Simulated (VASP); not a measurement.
# CuPd3 (I4/mmm) in VASP: single point with PBEsol

Aim: the single point of CuPd3 with PBEsol.

All numbers are computed with VASP 6.6.1; they aren't measurements. Logs are shortened: lines on timing, memory, paths and dates and some standing lists are left out, and cuts for length are marked.

## Step 1: The cell of the first run

The structure is tetragonal, space group I4/mmm (No. 139). The conventional cell has a = 3.811 Å, b = 3.811 Å, c = 7.824 Å, α = 90.00°, β = 90.00°, γ = 90.00°. Cu (site symmetry 4/mmm) has 12 Pd at 2.69 to 2.73 Å within 3.6 Å. Pd (site symmetry -4m2) has 8 Pd at 2.69 to 2.73 Å and 4 Cu at 2.73 Å within 3.6 Å. Within 3.6 Å of Pd (site symmetry 4/mmm) lie 4 Cu at 2.69 Å and 8 Pd at 2.73 Å.

## Step 2: Single point, PBEsol

The input, INCAR:

```
SYSTEM = CuPd3
PREC     = Accurate       ! precision mode
ENCUT    = 600            ! plane-wave cutoff, eV
EDIFF    = 1E-6           ! SCF threshold, eV
ISMEAR   = 0              ! smearing method
SIGMA    = 0.1            ! smearing width, eV
LREAL    = .FALSE.        ! projectors in reciprocal space
LASPH    = .TRUE.         ! aspherical terms in the spheres
NELM     = 120            ! most SCF steps
ALGO     = Normal         ! electronic algorithm
ISIF     = 2              ! what is computed and relaxed
LWAVE    = .FALSE.        ! write WAVECAR
LCHARG   = .FALSE.        ! write CHGCAR
GGA      = PS             ! functional
NBANDS   = 28             ! bands
GGA_COMPAT= .FALSE.
```

The input, KPOINTS:

```
regular mesh
0
G
  8 8 8
  0 0 0
```

The input, POSCAR:

```
CuPd3
1.0
   -1.9053190000      1.9053190000      3.9121800000
    1.9053190000     -1.9053190000      3.9121800000
    1.9053190000      1.9053190000     -3.9121800000
Cu Pd
1 3
Direct
    0.0000000000      0.0000000000      0.0000000000
    0.7500000000      0.2500000000      0.5000000000
    0.2500000000      0.7500000000      0.5000000000
    0.5000000000      0.5000000000      0.0000000000
```

Potentials or basis: VASP PAW PBE potentials, release 64 (Cu, Pd).

Command:

```sh
cat potpaw_PBE.64/Cu/POTCAR potpaw_PBE.64/Pd/POTCAR > POTCAR
mpirun -np 1 vasp_std > vasp.out
```

OUTCAR:

```text
SYSTEM = CuPd3
   PREC = Accurate
   ENCUT = 600
   EDIFF = 1E-6
   ISMEAR = 0
   LREAL = .FALSE.
   LASPH = .TRUE.
   NELM = 120
   ISIF = 2
   GGA = PS

 ion  position               nearest neighbor table
   1  0.000  0.000  0.000-   4 2.69   4 2.69   4 2.69   4 2.69   3 2.73   2 2.73   3 2.73   3 2.73
                             2 2.73   2 2.73   3 2.73   2 2.73
   2  0.750  0.250  0.500-   3 2.69   3 2.69   3 2.69   3 2.69   4 2.73   1 2.73   4 2.73   1 2.73
                             4 2.73   4 2.73   1 2.73   1 2.73
   3  0.250  0.750  0.500-   2 2.69   2 2.69   2 2.69   2 2.69   4 2.73   1 2.73   4 2.73   4 2.73
                             1 2.73   1 2.73   4 2.73   1 2.73
   4  0.500  0.500  0.000-   1 2.69   1 2.69   1 2.69   1 2.69   3 2.73   2 2.73   3 2.73   2 2.73
                             3 2.73   3 2.73   2 2.73   2 2.73

  LATTYP: Found a body centered tetragonal cell.
 ALAT       =     3.8106380000
 C/A-ratio  =     2.0532939628

  Lattice vectors:

 A1 = (  -1.9053190000,   1.9053190000,   3.9121800000)
 A2 = (   1.9053190000,  -1.9053190000,   3.9121800000)
 A3 = (   1.9053190000,   1.9053190000,  -3.9121800000)

Analysis of symmetry for initial positions (statically):
=====================================================================
 Subroutine PRICEL returns:
 Original cell was already a primitive cell.

 Routine SETGRP: Setting up the symmetry group for a
 body centered tetragonal supercell.

 Subroutine GETGRP returns: Found 16 space group operations
 (whereof 16 operations were pure point group operations)
 out of a pool of 16 trial point group operations.

The static configuration has the point symmetry D_4h.

Analysis of symmetry for dynamics (positions and initial velocities):
=====================================================================
 Subroutine PRICEL returns:
 Original cell was already a primitive cell.

 Routine SETGRP: Setting up the symmetry group for a
 body centered tetragonal supercell.

 Subroutine GETGRP returns: Found 16 space group operations
 (whereof 16 operations were pure point group operations)
 out of a pool of 16 trial point group operations.

The dynamic configuration has the point symmetry D_4h.

 Subroutine INISYM returns: Found 16 space group operations
 (whereof 16 operations are pure point group operations),
 and found     1 'primitive' translations

----------------------------------------------------------------------------------------

                                     Primitive cell

  volume of cell :      56.8086

  direct lattice vectors                    reciprocal lattice vectors
    -1.905319000  1.905319000  3.912180000     0.000000000  0.262423248  0.127805980
     1.905319000 -1.905319000  3.912180000     0.262423248  0.000000000  0.127805980
     1.905319000  1.905319000 -3.912180000     0.262423248  0.262423248  0.000000000

  length of vectors
     4.750329813  4.750329813  4.750329813     0.291890955  0.291890955  0.371122516

  position of ions in fractional coordinates (direct lattice)
     0.000000000  0.000000000  0.000000000
     0.750000000  0.250000000  0.500000000
     0.250000000  0.750000000  0.500000000
     0.500000000  0.500000000  0.000000000

  ion indices of the primitive-cell ions
   primitive index   ion index
                 1           1
                 2           2
                 3           3
                 4           4

----------------------------------------------------------------------------------------

 KPOINTS: regular mesh

Automatic generation of k-mesh.
 Grid dimensions read from file:
 generate k-points for:    8    8    8

 Generating k-lattice:

  Cartesian coordinates                     Fractional coordinates (reciprocal lattice)
     0.000000000  0.032802906  0.015975748     0.125000000  0.000000000 -0.000000000
     0.032802906  0.000000000  0.015975748     0.000000000  0.125000000 -0.000000000
     0.032802906  0.032802906  0.000000000     0.000000000  0.000000000  0.125000000

  Length of vectors
     0.036486369  0.036486369  0.046390315

  Shift w.r.t. Gamma in fractional coordinates (k-lattice)
     0.000000000  0.000000000  0.000000000

 Subroutine IBZKPT returns following result:
 ===========================================

 Found     59 irreducible k-points:

 Following reciprocal coordinates:
            Coordinates               Weight
  0.000000  0.000000  0.000000      1.000000
  0.125000  0.000000  0.000000      8.000000
  0.250000  0.000000  0.000000      8.000000
  0.375000  0.000000  0.000000      8.000000
  0.500000  0.000000  0.000000      4.000000
  0.125000  0.125000  0.000000      8.000000
[... 16 lines left out ...]
  0.250000  0.125000  0.125000     16.000000
  0.375000  0.125000  0.125000      8.000000
 [... further k-points ...]
   k-points           NKPTS =     59   k-points in BZ     NKDIM =     59   number of bands    NBANDS=     28
   number of dos      NEDOS =    301   number of ions     NIONS =      4
   total plane-waves  NPLWV =  64000
   dimension x,y,z NGX =    40 NGY =   40 NGZ =   40
   dimension x,y,z NGXF=    80 NGYF=   80 NGZF=   80
   ions per type =               1   3
   NGX,Y,Z   is equivalent  to a cutoff of  14.00, 14.00, 14.00 a.u.
   NGXF,Y,Z  is equivalent  to a cutoff of  28.00, 28.00, 28.00 a.u.
 SYSTEM =  CuPd3
   PREC   = accura    normal or accurate (medium, high low for compatibility)
   ISTART =      0    job   : 0-new  1-cont  2-samecut
   ICHARG =      2    charge: 1-file 2-atom 10-const
   ISPIN  =      1    spin polarized calculation?
   LNONCOLLINEAR =      F non collinear calculations
   LSORBIT =      F    spin-orbit coupling
   LASPH  =      T    aspherical Exc in radial PAW
   ENCUT  =  600.0 eV  44.10 Ry    6.64 a.u.   9.49  9.49  9.49*2*pi/ulx,y,z
   NELM   =    120;   NELMIN=  2; NELMDL= -5     # of ELM steps
   EDIFF  = 0.1E-05   stopping-criterion for ELM
   LREAL  =      F    real-space projection
   EDIFFG = 0.1E-04   stopping-criterion for IOM
   NSW    =      0    number of steps for IOM
   IBRION =     -1    ionic relax: 0-MD 1-quasi-New 2-CG
   NFREE  =      0    steps in history (QN), initial steepest desc. (CG)
   ISIF   =      2    stress and relaxation
   ISYM   =      2    0-nonsym 1-usesym 2-fastsym
   POTIM  = 0.5000    time-step for ionic-motion
   TEBEG  =    0.0;   TEEND  =   0.0 temperature during run
   PSTRESS=    0.0 pullay stress
   NELECT =      41.0000    total number of electrons
   NUPDOWN=      -1.0000    fix difference up-down
   EMIN   =  10.00;   EMAX   =-10.00  energy-range for DOS
   EFERMI =   0.00;   METHOD = LEGACY
   ISMEAR =     0;   SIGMA  =   0.10  broadening in eV -4-tet -1-fermi 0-gaus
   EFERMI_NEDOS =   21; number of points for ismear=-14 and -15
   IALGO  =     38    algorithm
   IMIX   =      4    mixing-type and parameters
     AMIX     =   0.40;   BMIX     =  1.00
     AMIX_MAG =   1.60;   BMIX_MAG =  1.00
  volume/ion in A,a.u.               =      14.20        95.84
  Fermi-wavevector in a.u.,A,eV,Ry     =   1.468469  2.775004 29.339610  2.156400
  Thomas-Fermi vector in A             =   2.583963
   LORBIT       =      0    0 simple, 1 ext, 2 COOP (PROOUT), +10 PAW based schemes
   GGA     = PS    functional components
   LHFCALC =     F    Hartree Fock is set to
   AEXX    =    0.0000 exact exchange contribution
   IVDW    =     0    specifies the selected vdW correction
   LEPSILON=     F    determine dielectric tensor
   LRPA    =     F    only Hartree local field effects (RPA)
 non-spin polarized calculation
 Gauss-broadening in eV      SIGMA  =   0.10
  energy-cutoff  :      600.00
  volume of cell :       56.81
 maximum number of plane-waves:      1918
 NGX is ok and might be reduce to    40
   NGX = 19   NGY = 19   NGZ = 19

 number of electron      41.0000006 magnetization

 Free energy of the ion-electron system (eV)
  ---------------------------------------------------
  ext. energy  EPLUGINS =         0.00000000
  ---------------------------------------------------
  free energy    TOTEN  =       -22.40668772 eV

  energy without entropy =      -22.37286554  energy(sigma->0) =      -22.38977663

 E-fermi :   8.8605     XC(G=0): -13.1862

 val. band max:        8.8555465955   @ k =   0.2500   0.0000   0.0000
 cond. band min:       8.8609531656   @ k =  -0.3750   0.3750   0.0000
 fundamental gap:      0.0054065701
 Fermi energy:         8.8604787347

 k-point     1 :       0.0000    0.0000    0.0000
  band No.  band energies     occupation
      1       1.3323      2.00000
      2       3.7164      2.00000
      3       4.0414      2.00000
      4       4.2573      2.00000
      5       5.1673      2.00000
      6       5.3733      2.00000
[... 20 lines left out ...]
     27      17.4733      0.00000
     28      18.5263      0.00000

 k-point     2 :       0.1250    0.0000    0.0000
  band No.  band energies     occupation
      1       1.5672      2.00000
      2       3.8367      2.00000
      3       4.1539      2.00000
      4       4.3569      2.00000
      5       5.1105      2.00000
      6       5.2109      2.00000
[... 20 lines left out ...]
     27      18.2147      0.00000
     28      18.8638      0.00000

 k-point     3 :       0.2500    0.0000    0.0000
  band No.  band energies     occupation
      1       2.2335      2.00000
      2       4.1521      2.00000
      3       4.4801      2.00000
      4       4.5917      2.00000
      5       4.9575      2.00000
      6       5.0383      2.00000
[... 20 lines left out ...]
     27      19.6349      0.00000
     28      19.7249      0.00000

 k-point     4 :       0.3750    0.0000    0.0000
  band No.  band energies     occupation
      1       3.1905      2.00000
      2       4.4802      2.00000
      3       4.7879      2.00000
      4       4.9362      2.00000
      5       4.9854      2.00000
      6       5.0132      2.00000
[... 578 lines left out ...]
     27      17.1838      0.00000
     28      19.9740      0.00000

 k-point    23 :       0.2500    0.1250    0.1250
  band No.  band energies     occupation
      1       3.4721      2.00000
      2       4.1495      2.00000
      3       4.6380      2.00000
      4       4.6921      2.00000
      5       5.1578      2.00000
      6       5.6083      2.00000
[... 20 lines left out ...]
     27      17.8417      0.00000
     28      21.5793      0.00000

 k-point    24 :       0.3750    0.1250    0.1250
  band No.  band energies     occupation
      1       3.7646      2.00000
      2       4.1976      2.00000
      3       4.6435      2.00000
      4       4.6449      2.00000
      5       5.2022      2.00000
      6       5.7079      2.00000
[... 20 lines left out ...]
     27      19.8155      0.00000
     28      19.8539      0.00000

 [... further k-points ...]
[... 5 lines left out ...]
  --------------------------------------------------------------------------------------
  -------------------------------------------------------------------------------------
  Total       -1.5226599     -1.5226599     -1.8688233      0.0000000     -0.0000000      0.0000000
  in kB      -42.9436805    -42.9436805    -52.7065534      0.0000000     -0.0000000      0.0000000
  external PRESSURE =     -46.1979715 kB  Pullay stress =       0.0000000 kB

 VOLUME and BASIS-vectors are now :
 -----------------------------------------------------------------------------
  energy-cutoff  :      600.00
  volume of cell :       56.81
      direct lattice vectors                 reciprocal lattice vectors
    -1.905319000  1.905319000  3.912180000     0.000000000  0.262423248  0.127805980
     1.905319000 -1.905319000  3.912180000     0.262423248  0.000000000  0.127805980
     1.905319000  1.905319000 -3.912180000     0.262423248  0.262423248  0.000000000

 POSITION                                       TOTAL-FORCE (eV/Angst)
 -----------------------------------------------------------------------------------
      0.00000      0.00000      0.00000         0.000000     -0.000000      0.000000
      0.00000      1.90532      1.95609         0.000000      0.000000      0.000000
      1.90532      0.00000      1.95609        -0.000000     -0.000000     -0.000000
      0.00000      0.00000      3.91218         0.000000     -0.000000      0.000000
 -----------------------------------------------------------------------------------
    total drift:                               -0.000000     -0.000000      0.000000

  FREE ENERGIE OF THE ION-ELECTRON SYSTEM (eV)
  ---------------------------------------------------
  free  energy   TOTEN  =       -22.4066877171 eV

  energy  without entropy=      -22.3728655429  energy(sigma->0) =      -22.38977663
```

It took 5.4 min on 1 thread of Intel Xeon 8481C, shared host; peak memory 0.3 GiB.

What came out:

* Free energy: -22.4067 eV
* Pressure: -4.6 GPa
* Band gap on the k mesh: zero (an odd number of electrons rules out a gap without spin polarisation)

Stress tensor (GPa, compression positive):
```
-4.29  0.00  0.00
 0.00 -4.29  0.00
 0.00  0.00 -5.27
```

Levels at points of the mesh, in eV from the Fermi level:
| k point | band 17 | band 18 | band 19 | band 20 | band 21 | band 22 | band 23 | band 24 |
| --- | --- | --- | --- | --- | --- | --- | --- | --- |
| (0.00, 0.00, 0.00) | -0.34 | -0.23 | -0.03 | -0.03 | 0.53 | 2.59 | 8.05 | 8.05 |
| (0.50, 0.00, 0.00) | -1.36 | -1.34 | -0.87 | -0.42 | -0.21 | 0.37 | 4.11 | 5.03 |
| (0.50, 0.50, 0.00) | -0.46 | -0.43 | -0.15 | 0.05 | 0.49 | 0.74 | 1.40 | 2.44 |
| (0.50, 0.50, 0.50) | -0.47 | -0.36 | 0.02 | 0.02 | 0.04 | 0.53 | 3.09 | 3.09 |

Caveat: the cell stands under tension; the PAW data sets were made with another functional, which shifts forces and pressure a little.
